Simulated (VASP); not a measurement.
# Li2TiMnO4 (P2/m) in VASP: electric field gradients with LDA+U

Aim: the electric field gradients of Li2TiMnO4 with LDA+U.

Everything below comes from runs of VASP 6.6.1. Logs are shortened: lines on timing, memory, paths and dates and some standing lists are left out, and cuts for length are marked.

## (1) Starting point

Symmetry: P2/m, No. 10, monoclinic system. Conventional cell: a = 5.220 Å, b = 3.008 Å, c = 5.363 Å, α = 90.00°, β = 110.79°, γ = 90.00°. Mn (site symmetry 2/m) is surrounded by 6 O at 2.14 to 2.23 Å. Around Ti (site symmetry 2/m) lie 6 O at 1.94 to 2.02 Å. Around O (site symmetry m) lie 2 Ti at 2.02 Å and 3 Li at 2.14 to 2.24 Å and 1 Mn at 2.23 Å. O (site symmetry m) is surrounded by 1 Ti at 1.94 Å and 2 Mn at 2.14 Å and 2 Li at 2.14 Å. Li (site symmetry 2/m) has 6 O at 2.14 Å as nearest neighbours. Around Li (site symmetry 2/m) lie 6 O at 2.24 to 2.41 Å.

The cell comes from a database or a generator and needn't be the stable form of this composition.

## (2) Electric field gradients, LDA+U, collinear spin, typed start

File INCAR:

```
SYSTEM = Li2TiMnO4
PREC     = Accurate       ! precision mode
ENCUT    = 520            ! plane-wave cutoff, eV
EDIFF    = 1E-8           ! SCF threshold, eV
ISMEAR   = -1             ! smearing method
SIGMA    = 0.02           ! smearing width, eV
LREAL    = Auto         
LASPH    = .TRUE.         ! aspherical terms in the spheres
NELM     = 150            ! most SCF steps
ALGO     = Normal         ! electronic algorithm
ISIF     = 2              ! what is computed and relaxed
LWAVE    = .FALSE.        ! write WAVECAR
LCHARG   = .FALSE.        ! write CHGCAR
ISPIN    = 2              ! spin polarisation
MAGMOM   = 4.1 4.1 0 0 0 0 0 0 0 0 0 0 0 0 0 0 ! initial moments
LORBIT   = 11             ! projections on sites
LMAXMIX  = 4              ! l up to which the mixer works
LDAU     = .TRUE.         ! DFT+U
LDAUTYPE = 2            
LDAUL    = 2 -1 -1 -1     ! shell
LDAUU    = 3 0 0 0        ! U, eV
LDAUJ    = 0 0 0 0      
LDAUPRINT= 1            
GGA      = CA             ! functional
LEFG     = .TRUE.       
NBANDS   = 73             ! bands
KPAR     = 4
```

File KPOINTS:

```
Automatic mesh
0
G
  4 5 5
  0 0 0
```

File POSCAR:

```
Li2TiMnO4
1.0
    0.0000000000     -6.0150935400      0.0000000000
   -5.2196915500      0.0000000000      0.0000000000
    1.9037757100      0.0000000000     -5.0136891200
Mn Ti O Li
2 2 8 4
Direct
    0.0000000000      0.5000000000      0.5000000000
    0.5000000000      0.5000000000      0.5000000000
    0.2500000000      0.5000000000      0.0000000000
    0.7500000000      0.5000000000      0.0000000000
    0.0000000000      0.2699571597      0.7797551538
    0.5000000000      0.2699571597      0.7797551538
    0.0000000000      0.7300428403      0.2202448462
    0.5000000000      0.7300428403      0.2202448462
    0.2500000000      0.2782676235      0.2242373477
    0.7500000000      0.2782676235      0.2242373477
    0.2500000000      0.7217323765      0.7757626523
    0.7500000000      0.7217323765      0.7757626523
    0.0000000000      0.0000000000      0.0000000000
    0.5000000000      0.0000000000      0.0000000000
    0.2500000000      0.0000000000      0.5000000000
    0.7500000000      0.0000000000      0.5000000000
```

Potentials or basis: VASP PAW LDA potentials, release 64 (Mn_pv, Ti_sv, O, Li_sv).

Launch:

```
$ cat potpaw_LDA.64/Mn_pv/POTCAR potpaw_LDA.64/Ti_sv/POTCAR potpaw_LDA.64/O/POTCAR potpaw_LDA.64/Li_sv/POTCAR > POTCAR
$ mpirun -np 4 vasp_std > vasp.out
```

OUTCAR:

```text
SYSTEM = Li2TiMnO4
   PREC = Accurate
   ENCUT = 520
   EDIFF = 1E-8
   ISMEAR = -1
   LREAL = Auto
   LASPH = .TRUE.
   NELM = 150
   ISIF = 2
   ISPIN = 2
   LORBIT = 11
   GGA = CA

 ion  position               nearest neighbor table
   1  0.000  0.500  0.500-   9 2.14  10 2.14  11 2.14  12 2.14   5 2.23   7 2.23   2 3.01   2 3.01

   2  0.500  0.500  0.500-   9 2.14  10 2.14  11 2.14  12 2.14   6 2.23   8 2.23   1 3.01   1 3.01

   3  0.250  0.500  0.000-   9 1.94  11 1.94   7 2.02   8 2.02   5 2.02   6 2.02
   4  0.750  0.500  0.000-  10 1.94  12 1.94   7 2.02   8 2.02   5 2.02   6 2.02
   5  0.000  0.270  0.780-   3 2.02   4 2.02  13 2.14   1 2.23  15 2.24  16 2.24
   6  0.500  0.270  0.780-   3 2.02   4 2.02  14 2.14   2 2.23  15 2.24  16 2.24
   7  0.000  0.730  0.220-   3 2.02   4 2.02  13 2.14   1 2.23  15 2.24  16 2.24
   8  0.500  0.730  0.220-   3 2.02   4 2.02  14 2.14   2 2.23  15 2.24  16 2.24
   9  0.250  0.278  0.224-   3 1.94   2 2.14   1 2.14  13 2.14  14 2.14
  10  0.750  0.278  0.224-   4 1.94   2 2.14   1 2.14  13 2.14  14 2.14
  11  0.250  0.722  0.776-   3 1.94   2 2.14   1 2.14  13 2.14  14 2.14
  12  0.750  0.722  0.776-   4 1.94   2 2.14   1 2.14  13 2.14  14 2.14
  13  0.000  0.000  0.000-   5 2.14   7 2.14   9 2.14  10 2.14  11 2.14  12 2.14
  14  0.500  0.000  0.000-   6 2.14   8 2.14   9 2.14  10 2.14  11 2.14  12 2.14
  15  0.250  0.000  0.500-   5 2.24   6 2.24   7 2.24   8 2.24
  16  0.750  0.000  0.500-   5 2.24   6 2.24   7 2.24   8 2.24

  LATTYP: Found a simple monoclinic cell.
 ALAT       =     5.2196915500
 B/A-ratio  =     1.1523848646
 C/A-ratio  =     1.0274494817
 COS(beta)  =    -0.3549853777

  Lattice vectors:

 A1 = (  -5.2196915500,   0.0000000000,   0.0000000000)
 A2 = (   0.0000000000,   6.0150935400,   0.0000000000)
 A3 = (   1.9037757100,   0.0000000000,  -5.0136891200)

Analysis of symmetry for initial positions (statically):
=====================================================================
 Subroutine PRICEL returns following result:

  LATTYP: Found a simple monoclinic cell.
 ALAT       =     5.2196915500
 B/A-ratio  =     0.5761924323
 C/A-ratio  =     1.0274494817
 COS(beta)  =    -0.3549853777
[... 12 lines left out ...]
 Subroutine GETGRP returns: Found  4 space group operations
 (whereof  4 operations were pure point group operations)
 out of a pool of  4 trial point group operations.

The static configuration has the point symmetry C_2h.

Analysis of symmetry for dynamics (positions and initial velocities):
=====================================================================
 Subroutine PRICEL returns following result:

[... 3679 lines left out ...]
     -1.65796      0.00000     -2.50684         0.000000     -0.000000      0.000000
     -1.65796     -3.00755     -2.50684         0.000000      0.000000      0.000000
     -2.60985     -1.50377      0.00000         0.000000     -0.000000      0.000000
     -2.60985     -4.51132      0.00000         0.000000     -0.000000      0.000000
      0.07539      0.00000     -3.90945        -0.180295     -0.000000     -0.001578
      0.07539     -3.00755     -3.90945        -0.180295      0.000000     -0.001578
[... 8 lines left out ...]
      0.95189     -1.50377     -2.50684         0.000000     -0.000000      0.000000
      0.95189     -4.51132     -2.50684         0.000000     -0.000000      0.000000
 -----------------------------------------------------------------------------------
    total drift:                                0.000000     -0.000000     -0.000000

  FREE ENERGIE OF THE ION-ELECTRON SYSTEM (eV)
  ---------------------------------------------------
  free  energy   TOTEN  =      -125.1329488413 eV

  energy  without entropy=     -125.1329096972  energy(sigma->0) =     -125.13292927

 Electric field gradients (V/A^2)
---------------------------------------------------------------------
 ion       V_xx      V_yy      V_zz      V_xy      V_xz      V_yz
---------------------------------------------------------------------
   1      39.825   -12.627   -27.197    -0.000    -4.610     0.000
   2      39.825   -12.627   -27.197    -0.000    -4.610    -0.000
   3     -25.331    18.054     7.278    -0.000    44.914    -0.000
   4     -25.331    18.054     7.278     0.000    44.914    -0.000
   5     -16.107    11.518     4.589    -0.000    10.414     0.000
   6     -16.107    11.518     4.589    -0.000    10.414    -0.000
[... 8 lines left out ...]
  15       0.728    -0.270    -0.458    -0.000     0.049     0.000
  16       0.728    -0.270    -0.458     0.000     0.049    -0.000
---------------------------------------------------------------------

 Electric field gradients after diagonalization (V/A^2)
 (convention: |V_zz| > |V_xx| > |V_yy|)
----------------------------------------------------------------------
 ion       V_xx      V_yy      V_zz     asymmetry (V_yy - V_xx)/ V_zz
----------------------------------------------------------------------
   1     -27.513   -12.627    40.140       0.371
   2     -27.513   -12.627    40.140       0.371
   3      38.755    18.054   -56.809       0.364
   4      38.755    18.054   -56.809       0.364
   5      11.518     8.922   -20.440       0.127
   6      11.518     8.922   -20.440       0.127
[... 8 lines left out ...]
  15      -0.460    -0.270     0.730       0.260
  16      -0.460    -0.270     0.730       0.260
----------------------------------------------------------------------

           NMR quadrupolar parameters

 Cq : quadrupolar parameter    Cq=e*Q*V_zz/h
 eta: asymmetry parameters     (V_yy - V_xx)/ V_zz
 Q  : nuclear electric quadrupole moment in mb (millibarn)
----------------------------------------------------------------------
 ion       Cq(MHz)       eta       Q (mb)
----------------------------------------------------------------------
   1       0.097       0.371       1.000
   2       0.097       0.371       1.000
   3      -0.137       0.364       1.000
   4      -0.137       0.364       1.000
   5      -0.049       0.127       1.000
   6      -0.049       0.127       1.000
[... 8 lines left out ...]
  15       0.002       0.260       1.000
  16       0.002       0.260       1.000
----------------------------------------------------------------------

 total charge

# of ion       s       p       d       tot
------------------------------------------
    1        0.225   6.217   4.996  11.438
    2        0.225   6.217   4.996  11.438
    3        2.219   6.291   1.771  10.281
    4        2.219   6.291   1.771  10.281
    5        1.547   3.450   0.000   4.997
    6        1.547   3.450   0.000   4.997
[... 8 lines left out ...]
   15        2.006   0.049   0.000   2.056
   16        2.006   0.049   0.000   2.056
--------------------------------------------------
tot         25.310  52.841  13.534  91.684

 magnetization (x)

# of ion       s       p       d       tot
------------------------------------------
    1        0.022   0.019   4.413   4.455
    2        0.022   0.019   4.413   4.455
    3        0.002   0.001   0.087   0.091
    4        0.002   0.001   0.087   0.091
    5        0.004   0.037   0.000   0.041
    6        0.004   0.037   0.000   0.041
[... 8 lines left out ...]
   15       -0.000  -0.001   0.000  -0.001
   16       -0.000  -0.001   0.000  -0.001
--------------------------------------------------
tot          0.093   0.405   9.000   9.498
```

stdout:

```text
POSCAR found type information on POSCAR MnTiO Li
 POSCAR found :  4 types and      16 ions
 scaLAPACK will be used
 LDA part: xc-table for (Slater(with rela. corr.)+CA(PZ))
 , standard interpolation
 POSCAR, INCAR and KPOINTS ok, starting setup
 FFT: planning ... GRIDC
 FFT: planning ... GRID_SOFT
 FFT: planning ... GRID
 WAVECAR not read
 entering main loop
ion   1

ion   2

ion   3

ion   4

ion   5

ion   6

ion   7

ion   8

ion   9

ion  10

ion  11

ion  12

ion  13

ion  14

ion  15

ion  16
```

Run time: 4.1 min. Hardware: 4 MPI ranks of Intel Xeon 6975P-C (Granite Rapids), shared host; peak memory 0.6 GiB.

What came out:

- Free energy: -125.1329 eV
- Largest force: 0.302 eV/Å
- Band gap on the k mesh: 0.16 eV
- Net moment: 10.00 μB per cell
- Site moments: Mn +4.46; Ti +0.09; O +0.04, +0.06; Li +0.00, -0.00 μB
- Valence electrons inside the program's atomic spheres: Mn 11.44; Ti 10.28; O 5.00; Li 2.08, 2.06

Forces in eV/Å, atoms in the order of the input:
```
Mn   0.000  0.000  0.000
Mn   0.000  0.000  0.000
Ti   0.000  0.000  0.000
Ti   0.000  0.000  0.000
O   -0.180  0.000 -0.002
O   -0.180  0.000 -0.002
O    0.180  0.000  0.002
O    0.180  0.000  0.002
O   -0.185  0.000 -0.239
O   -0.185  0.000 -0.239
O    0.185  0.000  0.239
O    0.185  0.000  0.239
Li   0.000  0.000  0.000
Li   0.000  0.000  0.000
Li   0.000  0.000  0.000
Li   0.000  0.000  0.000
```

Levels at points of the mesh, in eV from the valence-band top:
Spin up:
```
           k point  band 57  band 58  band 59  band 60  band 61  band 62  band 63  band 64
(0.00, 0.00, 0.00)    -1.15    -0.67    -0.50     0.00     0.28     0.98     1.38     1.47
(0.50, 0.00, 0.00)    -0.83    -0.83    -0.54    -0.54     0.98     0.98     1.24     1.24
```
Spin down:
| k point | band 47 | band 48 | band 49 | band 50 | band 51 | band 52 | band 53 | band 54 |
| --- | --- | --- | --- | --- | --- | --- | --- | --- |
| (0.00, 0.00, 0.00) | -3.04 | -2.63 | -2.39 | -2.36 | 0.16 | 1.11 | 1.27 | 1.44 |
| (0.50, 0.00, 0.00) | -2.86 | -2.86 | -2.43 | -2.43 | 0.95 | 0.95 | 1.31 | 1.31 |

Electric field gradients, principal values (V/Å²):
| atom | Vxx | Vyy | Vzz |
| --- | --- | --- | --- |
| 1 Mn | -12.627 | -27.513 | 40.140 |
| 2 Mn | -12.627 | -27.513 | 40.140 |
| 3 Ti | 18.054 | 38.755 | -56.809 |
| 4 Ti | 18.054 | 38.755 | -56.809 |
| 5 O | 8.922 | 11.518 | -20.440 |
| 6 O | 8.922 | 11.518 | -20.440 |
| 7 O | 8.922 | 11.518 | -20.440 |
| 8 O | 8.922 | 11.518 | -20.440 |
| 9 O | -0.161 | -11.771 | 11.932 |
| 10 O | -0.161 | -11.771 | 11.932 |
| 11 O | -0.161 | -11.771 | 11.932 |
| 12 O | -0.161 | -11.771 | 11.932 |
| 13 Li | 0.128 | 0.245 | -0.374 |
| 14 Li | 0.128 | 0.245 | -0.374 |
| 15 Li | -0.270 | -0.460 | 0.730 |
| 16 Li | -0.270 | -0.460 | 0.730 |

Eigenvalues of the final occupation matrices:
```
    site  spin  trace               eigenvalues
site 1 d     1   4.72  0.92 0.92 0.94 0.96 0.98
site 1 d     2   0.30  0.03 0.03 0.03 0.10 0.11
site 2 d     1   4.72  0.92 0.92 0.94 0.96 0.98
site 2 d     2   0.30  0.03 0.03 0.03 0.10 0.11
```

Caveat: an odd mesh through Γ misses points on the zone boundary, where band edges often lie.
